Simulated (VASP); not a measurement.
# Nb2SnC: cell size against the level of theory, part 2 of 3

Aim: relax Nb2SnC with several functionals and dispersion schemes, and compare the cells. The start is a computed cell from the Materials Project.

VASP 6.6.1, plane waves and PAW; the level of theory is named at each step.

Still holding for the runs below: The k-mesh is coarse for a metal.

So far. Step 2 (Relaxation with LDA): It ends with a largest force of 0.004 eV/Å and a pressure of 0.00 GPa. The conventional cell has a = 3.218 and c = 13.645 Å.

### 3. Relaxation with PBEsol

This step: PBEsol; plane waves and PAW (Nb_sv, Sn_d, C) (VASP 6.6.1).

PBEsol restores the gradient expansion of exchange and is tuned for the cells of solids.

Contents of INCAR:

```
SYSTEM = Nb2SnC
PREC = Accurate
ENCUT = 560
EDIFF = 1E-06
NELM = 100
ISMEAR = -1
SIGMA = 0.05
LREAL = .FALSE.
ALGO = Normal
GGA = PS
NBANDS = 54
LASPH = .TRUE.
LORBIT = 11
LWAVE = .FALSE.
LCHARG = .FALSE.
KPAR = 8
IBRION = 2
NSW = 60
ISIF = 3
EDIFFG = -0.01
```

Contents of POSCAR:

```
Nb2SnC
1.0
    3.2832070688      0.0000000000      0.0000000000
   -1.6416035344      2.8433407275      0.0000000000
    0.0000000000      0.0000000000     13.7686115800
Nb Sn C
4 2 2
Direct
    0.3333333300      0.6666666700      0.0833157100
    0.3333333300      0.6666666700      0.4166842900
    0.6666666700      0.3333333300      0.5833157100
    0.6666666700      0.3333333300      0.9166842900
    0.3333333300      0.6666666700      0.7500000000
    0.6666666700      0.3333333300      0.2500000000
    0.0000000000      0.0000000000      0.0000000000
    0.0000000000      0.0000000000      0.5000000000
```

Contents of KPOINTS:

```
Automatic mesh
0
Gamma
9 9 2
0 0 0
```

PAW data sets: Nb_sv, Sn_d and C (PBE family, release 64).

Launch:

```console
mpirun -np 8 vasp_std
```

What it wrote:

```text
[banner, memory and clock lines left out]
running    8 mpi-ranks, on    1 nodes
 distrk:  each k-point on    1 cores,    8 groups
 distr:  one band on    1 cores,    1 groups

 POSCAR found type information on POSCAR NbSnC
 POSCAR found :  3 types and       8 ions
 [... a notice as in an earlier step ...]

 [... a notice as in an earlier step ...]

 LDA part: xc-table for (Slater+PW92), standard interpolation
 POSCAR, INCAR and KPOINTS ok, starting setup
 FFT: planning ... GRIDC
 FFT: planning ... GRID_SOFT
 FFT: planning ... GRID
 WAVECAR not read
 entering main loop
       N       E                     dE             d eps       ncg     rms          rms(c)
DAV:   1     0.142718874077E+04    0.14272E+04   -0.44883E+04  2696   0.233E+03
DAV:   2     0.163909073036E+03   -0.12633E+04   -0.12313E+04  2592   0.801E+02
DAV:   3    -0.594746828549E+02   -0.22338E+03   -0.21601E+03  3526   0.285E+02
DAV:   4    -0.832418638564E+02   -0.23767E+02   -0.23324E+02  3936   0.837E+01
DAV:   5    -0.850436424423E+02   -0.18018E+01   -0.17907E+01  4728   0.205E+01    0.206E+01
DAV:   6    -0.757094263134E+02    0.93342E+01   -0.57780E+01  3840   0.284E+01    0.607E+00
DAV:   7    -0.757918237231E+02   -0.82397E-01   -0.53126E+00  4088   0.972E+00    0.358E+00
DAV:   8    -0.757553817855E+02    0.36442E-01   -0.83933E-01  4136   0.348E+00    0.148E+00
DAV:   9    -0.757454727252E+02    0.99091E-02   -0.16528E-01  3944   0.177E+00    0.613E-01
DAV:  10    -0.757452063391E+02    0.26639E-03   -0.18329E-02  3864   0.759E-01    0.193E-01
DAV:  11    -0.757452865501E+02   -0.80211E-04   -0.28841E-03  4104   0.276E-01    0.423E-02
DAV:  12    -0.757452943529E+02   -0.78028E-05   -0.15967E-04  4056   0.738E-02    0.217E-02
DAV:  13    -0.757452994396E+02   -0.50867E-05   -0.30149E-05  3680   0.362E-02    0.116E-02
DAV:  14    -0.757452976910E+02    0.17486E-05   -0.25039E-06  2576   0.956E-03    0.387E-03
DAV:  15    -0.757452979091E+02   -0.21810E-06   -0.94480E-07  2016   0.791E-03
   1 F= -.75745298E+02 E0= -.75728486E+02  d E =-.757453E+02
 curvature:   0.00 expect dE= 0.000E+00 dE for cont linesearch  0.000E+00
 trial: gam= 0.00000 g(F)=  0.607E-01 g(S)=  0.530E+00 ort = 0.000E+00 (trialstep = 0.100E+01)
 search vector abs. value=  0.591E+00
 bond charge predicted
       N       E                     dE             d eps       ncg     rms          rms(c)
DAV:   1    -0.824151551750E+02   -0.66699E+01   -0.23629E+02  2958   0.133E+02    0.207E+01
DAV:   2    -0.767249200526E+02    0.56902E+01   -0.24001E+01  3486   0.430E+01    0.808E+00
DAV:   3    -0.753377699121E+02    0.13872E+01   -0.54913E+00  4216   0.164E+01    0.347E+00
DAV:   4    -0.753678227212E+02   -0.30053E-01   -0.92294E-01  4286   0.402E+00    0.130E+00
DAV:   5    -0.753877729016E+02   -0.19950E-01   -0.30210E-01  4360   0.311E+00    0.139E+00
DAV:   6    -0.754095327105E+02   -0.21760E-01   -0.64525E-02  4592   0.105E+00    0.513E-01
DAV:   7    -0.754110087020E+02   -0.14760E-02   -0.11939E-02  4496   0.487E-01    0.115E-01
DAV:   8    -0.754109878637E+02    0.20838E-04   -0.12818E-03  4026   0.171E-01    0.503E-02
DAV:   9    -0.754109882200E+02   -0.35632E-06   -0.70081E-05  4032   0.444E-02    0.354E-02
DAV:  10    -0.754109803705E+02    0.78496E-05   -0.37775E-05  3954   0.336E-02    0.135E-02
DAV:  11    -0.754109781540E+02    0.22164E-05   -0.65047E-06  2816   0.130E-02    0.504E-03
DAV:  12    -0.754109774007E+02    0.75337E-06   -0.59609E-07  1810   0.697E-03
   2 F= -.75410977E+02 E0= -.75400502E+02  d E =0.334321E+00
[...]
3 F= -.75847660E+02 E0= -.75832929E+02  d E =-.102362E+00
[...]
4 F= -.75847715E+02 E0= -.75833032E+02  d E =-.102417E+00
[...]
5 F= -.75847682E+02 E0= -.75833046E+02  d E =-.102385E+00
[...]
6 F= -.75852262E+02 E0= -.75837918E+02  d E =-.457968E-02
[...]
7 F= -.75853202E+02 E0= -.75838980E+02  d E =-.551910E-02
[...]
8 F= -.75852930E+02 E0= -.75838387E+02  d E =0.271937E-03
 trial-energy change:    0.000272  1 .order    0.000258   -0.000511    0.001026
 step:   0.3172(harm=  0.3290)  dis= 0.00040  next Energy=   -75.853283 (dE=-0.813E-04)
 bond charge predicted
       N       E                     dE             d eps       ncg     rms          rms(c)
DAV:   1    -0.758553320589E+02   -0.24027E-02   -0.84062E-02  3134   0.257E+00    0.342E-01
DAV:   2    -0.758536903533E+02    0.16417E-02   -0.88775E-03  3656   0.746E-01    0.138E-01
DAV:   3    -0.758532475112E+02    0.44284E-03   -0.12859E-03  4288   0.265E-01    0.457E-02
DAV:   4    -0.758532515629E+02   -0.40517E-05   -0.28077E-04  4412   0.633E-02    0.216E-02
DAV:   5    -0.758532676444E+02   -0.16082E-04   -0.51827E-05  4200   0.355E-02    0.194E-02
DAV:   6    -0.758532792024E+02   -0.11558E-04   -0.22415E-05  4068   0.183E-02    0.348E-03
DAV:   7    -0.758532803753E+02   -0.11730E-05   -0.20892E-06  2438   0.733E-03    0.949E-04
DAV:   8    -0.758532802543E+02    0.12107E-06   -0.35930E-07  1608   0.477E-03
   9 F= -.75853280E+02 E0= -.75838957E+02  d E =-.787354E-04
 curvature:  -0.16 expect dE=-0.259E-05 dE for cont linesearch -0.930E-09
 trial: gam= 0.03387 g(F)=  0.109E-04 g(S)=  0.482E-05 ort =-0.171E-05 (trialstep = 0.856E+00)
 search vector abs. value=  0.162E-04
 reached required accuracy - stopping structural energy minimisation
```

Wall time 4.6 min (8 MPI ranks of AMD EPYC 7R43, shared host); peak memory 3.3 GiB; 35 min of CPU time.

From OUTCAR (step 3):

```text
 Found     24 irreducible k-points:

   NELECT =      88.0000    total number of electrons

 E-fermi :  11.6141

 k-point     1 :       0.0000    0.0000    0.0000
  band No.  band energies     occupation
    ...
     40      10.7912      2.00000
     41      10.8075      2.00000
     42      10.8075      2.00000
     43      11.0168      1.99999
     44      11.2313      1.99905
     45      12.2178      0.00001
     46      12.2178      0.00001
     47      12.4709      0.00000
     48      12.4709      0.00000
     49      13.7148      0.00000
    ...

 k-point     2 :       0.1111   -0.0000    0.0000
  band No.  band energies     occupation
    ...
     41      10.9065      2.00000
     42      10.9475      2.00000
     43      10.9920      1.99999
     44      11.2293      1.99909
     45      11.5658      1.44863
     46      12.1108      0.00010
     47      12.1447      0.00005
     48      12.4288      0.00000
     49      13.7746      0.00000
     50      13.8400      0.00000
    ...

  Total       -0.0190609     -0.0190609     -0.0084765     -0.0000000     -0.0000000     -0.0000000
  in kB       -0.2454328     -0.2454328     -0.1091451     -0.0000000     -0.0000000     -0.0000000
  external PRESSURE =      -0.2000036 kB  Pullay stress =       0.0000000 kB

  energy-cutoff  :      560.00
  volume of cell :      124.43
      direct lattice vectors                 reciprocal lattice vectors
     3.232356920  0.000000000  0.000000000     0.309371776  0.178615878 -0.000000000
    -1.616178460  2.799303207 -0.000000000    -0.000000000  0.357231756 -0.000000000
     0.000000000  0.000000000 13.751569948    -0.000000000  0.000000000  0.072718970

 POSITION                                       TOTAL-FORCE (eV/Angst)
 -----------------------------------------------------------------------------------
     -0.00000      1.86620      1.13421         0.000000     -0.000000      0.007522
     -0.00000      1.86620      5.74157         0.000000     -0.000000     -0.007522
      1.61618      0.93310      8.01000        -0.000000      0.000000      0.007522
      1.61618      0.93310     12.61736        -0.000000      0.000000     -0.007522
     -0.00000      1.86620     10.31368         0.000000      0.000000      0.000000
      1.61618      0.93310      3.43789        -0.000000      0.000000      0.000000
      0.00000      0.00000      0.00000        -0.000000      0.000000      0.000000
      0.00000      0.00000      6.87578        -0.000000      0.000000      0.000000
 -----------------------------------------------------------------------------------
    total drift:                               -0.000024      0.000014     -0.000000

  FREE ENERGIE OF THE ION-ELECTRON SYSTEM (eV)
  ---------------------------------------------------
  free  energy   TOTEN  =       -75.8532802543 eV

  energy  without entropy=      -75.8246331304  energy(sigma->0) =      -75.83895669

 total charge
# of ion       s       p       d       tot
------------------------------------------
    1        2.163   6.038   2.511  10.712
    2        2.163   6.038   2.511  10.712
    3        2.163   6.038   2.511  10.712
    4        2.163   6.038   2.511  10.712
    5        1.166   1.271  10.021  12.457
    6        1.166   1.271  10.021  12.457
    7        0.878   1.532   0.000   2.410
    8        0.878   1.532   0.000   2.410
--------------------------------------------------
tot         12.739  29.756  30.084  72.580

[... 9 parts as in an earlier step ...]

[... 5 further parts left out ...]
```

CONTCAR:

```
Nb2SnC
   1.00000000000000
     3.2323569197198259    0.0000000000000000    0.0000000000000000
    -1.6161784598599129    2.7993032066087440   -0.0000000000000000
     0.0000000000000000    0.0000000000000000   13.7515699479509355
  Nb              Sn              C
     4     2     2
Direct
     0.3333333300000021    0.6666666699999979    0.0824786989074062
     0.3333333300000021    0.6666666699999979    0.4175213010925938
     0.6666666699999979    0.3333333300000021    0.5824786989074061
     0.6666666699999979    0.3333333300000021    0.9175213010925939
     0.3333333300000021    0.6666666699999979    0.7500000000000000
     0.6666666699999979    0.3333333300000021    0.2500000000000000
     0.0000000000000000    0.0000000000000000    0.0000000000000000
     0.0000000000000000    0.0000000000000000    0.5000000000000000
```

The PAW data sets were made with PBE, which is usual practice but a small mismatch for other functionals.

Relaxation path:

| step | energy less that of the first step (eV) | largest force (eV/Å) | pressure (GPa) | volume (Å³) |
| --- | --- | --- | --- | --- |
| 1 | 0.0000 | 0.5609 | -6.72 | 128.53 |
| 2 | 0.3343 | 1.3025 | 17.02 | 116.41 |
| 3 | -0.1024 | 0.0486 | -0.04 | 124.40 |
| 4 | -0.1024 | 0.0364 | 0.11 | 124.31 |
| 5 | -0.1024 | 0.0247 | 0.26 | 124.23 |
| 6 | -0.1070 | 0.0056 | 0.22 | 124.29 |
| 7 | -0.1079 | 0.0262 | 0.19 | 124.33 |
| 8 | -0.1076 | 0.0326 | -0.43 | 124.65 |
| 9 | -0.1080 | 0.0075 | -0.02 | 124.43 |

| conventional cell, symmetrised | before | after | change |
| --- | --- | --- | --- |
| a (Å) | 3.283 | 3.232 | -1.5 % |
| b (Å) | 3.283 | 3.232 | -1.5 % |
| c (Å) | 13.769 | 13.752 | -0.1 % |
| volume (Å³/atom) | 16.07 | 15.55 | -3.2 % |

The atoms that moved most (Å, as changes of fractional coordinates times the final cell):

| atom | dx | dy | dz | length |
| --- | --- | --- | --- | --- |
| Nb4 | 0.000 | 0.000 | 0.012 | 0.012 |
| Nb3 | 0.000 | 0.000 | -0.012 | 0.012 |
| Nb1 | 0.000 | 0.000 | -0.012 | 0.012 |
| Nb2 | 0.000 | 0.000 | 0.012 | 0.012 |

Final coordinates:

```xyz
8
Lattice="3.2324 0.0000 0.0000 -1.6162 2.7993 0.0000 0.0000 0.0000 13.7516" Properties=species:S:1:pos:R:3 pbc="T T T"
Nb    0.0000    1.8662    1.1342
Nb    0.0000    1.8662    5.7416
Nb    1.6162    0.9331    8.0100
Nb    1.6162    0.9331   12.6174
Sn    0.0000    1.8662   10.3137
Sn    1.6162    0.9331    3.4379
C     0.0000    0.0000    0.0000
C     0.0000    0.0000    6.8758
```

This step gave:

| Quantity | Value |
| --- | --- |
| free energy (TOTEN) | -75.8533 eV |
| energy at zero smearing | -75.8390 eV |
| Fermi energy | 11.61 eV |
| pressure | -0.02000 GPa |
| SCF cycles over all ionic steps | 83 |

It ends at 15.55 Å³/atom, -3.2 % from the start, with -0.02 GPa left. The conventional cell has a = 3.232 and c = 13.752 Å.

### 4. Relaxation with r2SCAN

This step: r2SCAN; plane waves and PAW (Nb_sv, Sn_d, C) (VASP 6.6.1).

r2SCAN adds the kinetic-energy density, costs more than a GGA and is run with LASPH.

Edit INCAR of step 3 so:

```diff
@@ -9,5 +9,5 @@
 ALGO = Normal
-GGA = PS
+METAGGA = R2SCAN
+LASPH = .TRUE.
 NBANDS = 54
-LASPH = .TRUE.
 LORBIT = 11
```

POSCAR is that of step 3.

KPOINTS is that of step 3.

Launch:

```console
mpirun -np 8 vasp_std
```

What it wrote:

```text
[banner, memory and clock lines left out]
running    8 mpi-ranks, on    1 nodes
[...]
[... a notice as in an earlier step ...]

 [... a notice as in an earlier step ...]

 LDA part: xc-table for (None), standard interpolation
 POSCAR, INCAR and KPOINTS ok, starting setup
[...]
entering main loop
       N       E                     dE             d eps       ncg     rms          rms(c)
DAV:   1     0.134942993683E+04    0.13494E+04   -0.46070E+04  2714   0.240E+03
DAV:   2     0.486593907917E+02   -0.13008E+04   -0.12669E+04  2608   0.830E+02
DAV:   3    -0.182825315060E+03   -0.23148E+03   -0.22368E+03  3584   0.293E+02
DAV:   4    -0.208321512998E+03   -0.25496E+02   -0.25041E+02  3906   0.867E+01
[...]
DAV:  13    -0.172652267192E+03    0.56825E-05   -0.33452E-05  3512   0.287E-02    0.720E-03
DAV:  14    -0.172652265805E+03    0.13867E-05   -0.44424E-06  2728   0.113E-02    0.280E-03
DAV:  15    -0.172652264845E+03    0.95988E-06   -0.43072E-07  1992   0.522E-03
   1 F= -.17265226E+03 E0= -.17263607E+03  d E =-.172652E+03
[... from here on, the cycles between the ionic steps are left out ...]
   2 F= -.17260692E+03 E0= -.17259454E+03  d E =0.453496E-01
   3 F= -.17267073E+03 E0= -.17265574E+03  d E =-.184685E-01
   4 F= -.17267430E+03 E0= -.17266052E+03  d E =-.356205E-02
   5 F= -.17267476E+03 E0= -.17266158E+03  d E =-.402374E-02
   6 F= -.17267476E+03 E0= -.17266162E+03  d E =-.402576E-02
[...]
reached required accuracy - stopping structural energy minimisation
```

It took 12 min on 8 MPI ranks; peak memory 3.2 GiB; 1.6 h of CPU time.

Parts of OUTCAR (step 4):

```text
  Total        0.0019179      0.0019179      0.0722003      0.0000000     -0.0000000      0.0000000
  in kB        0.0241194      0.0241194      0.9079876      0.0000000     -0.0000000      0.0000000
  external PRESSURE =       0.3187422 kB  Pullay stress =       0.0000000 kB

 POSITION                                       TOTAL-FORCE (eV/Angst)
 -----------------------------------------------------------------------------------
     -0.00000      1.88656      1.13169        -0.000000     -0.000000      0.008296
     -0.00000      1.88656      5.75715        -0.000000     -0.000000     -0.008296
      1.63381      0.94328      8.02053         0.000000      0.000000      0.008296
      1.63381      0.94328     12.64599         0.000000      0.000000     -0.008296
     -0.00000      1.88656     10.33326         0.000000      0.000000      0.000000
      1.63381      0.94328      3.44442        -0.000000      0.000000      0.000000
      1.63381      2.82984      0.00000         0.000000      0.000000      0.000000
      1.63381      2.82984      6.88884         0.000000     -0.000000      0.000000
 -----------------------------------------------------------------------------------
    total drift:                               -0.000024      0.000014     -0.000000

  FREE ENERGIE OF THE ION-ELECTRON SYSTEM (eV)
  ---------------------------------------------------
  free  energy   TOTEN  =      -172.6747590656 eV

  energy  without entropy=     -172.6484790017  energy(sigma->0) =     -172.66161903

[... 2 parts as in an earlier step ...]

[... 2 further parts left out ...]
[key lines of the parts left out:]
E-fermi :  11.4735
```

Step by step:

| step | energy less that of the first step (eV) | largest force (eV/Å) | pressure (GPa) | volume (Å³) |
| --- | --- | --- | --- | --- |
| 1 | 0.0000 | 0.3823 | -2.52 | 128.53 |
| 2 | 0.0454 | 0.3906 | 6.10 | 123.89 |
| 3 | -0.0185 | 0.1347 | 0.35 | 126.88 |
| 4 | -0.0220 | 0.0414 | 0.13 | 127.22 |
| 5 | -0.0225 | 0.0048 | 0.04 | 127.39 |
| 6 | -0.0225 | 0.0083 | 0.03 | 127.40 |

| conventional cell, symmetrised | before | after | change |
| --- | --- | --- | --- |
| a (Å) | 3.283 | 3.268 | -0.5 % |
| b (Å) | 3.283 | 3.268 | -0.5 % |
| c (Å) | 13.769 | 13.778 | +0.1 % |
| volume (Å³/atom) | 16.07 | 15.93 | -0.9 % |

The atoms that moved most (Å, as changes of fractional coordinates times the final cell):

| atom | dx | dy | dz | length |
| --- | --- | --- | --- | --- |
| Nb4 | 0.000 | 0.000 | 0.016 | 0.016 |
| Nb3 | 0.000 | 0.000 | -0.016 | 0.016 |
| Nb1 | 0.000 | 0.000 | -0.016 | 0.016 |
| Nb2 | 0.000 | 0.000 | 0.016 | 0.016 |

Final coordinates:

```xyz
8
Lattice="3.2676 0.0000 0.0000 -1.6338 2.8298 0.0000 0.0000 0.0000 13.7777" Properties=species:S:1:pos:R:3 pbc="T T T"
Nb    0.0000    1.8866    1.1317
Nb    0.0000    1.8866    5.7571
Nb    1.6338    0.9433    8.0205
Nb    1.6338    0.9433   12.6460
Sn    0.0000    1.8866   10.3333
Sn    1.6338    0.9433    3.4444
C     0.0000    0.0000    0.0000
C     0.0000    0.0000    6.8888
```

It ends at 15.93 Å³/atom, -0.9 % from the start, with 0.03 GPa left. The conventional cell has a = 3.268 and c = 13.778 Å.

[end of part 2 of 3]

[Lines on the potential files, build, host, timing and source positions are cut from VASP's logs without a mark.]

[Logs are printed without paths, hosts, clocks, repeated set-up lines and the standing remarks that a program may print on its own settings, such as how far it seeks lower states.]

[Hosts, paths, dates, database ids (printed as entryN), source tags and the programs' standing remarks are cut or masked in the printed files.]

[A measured line is paired with the nearest computed mode of its activity, which favours agreement.]

[In band tables of VASP the shares of atoms and orbitals are scaled to a sum of 1 inside the atoms' spheres.]
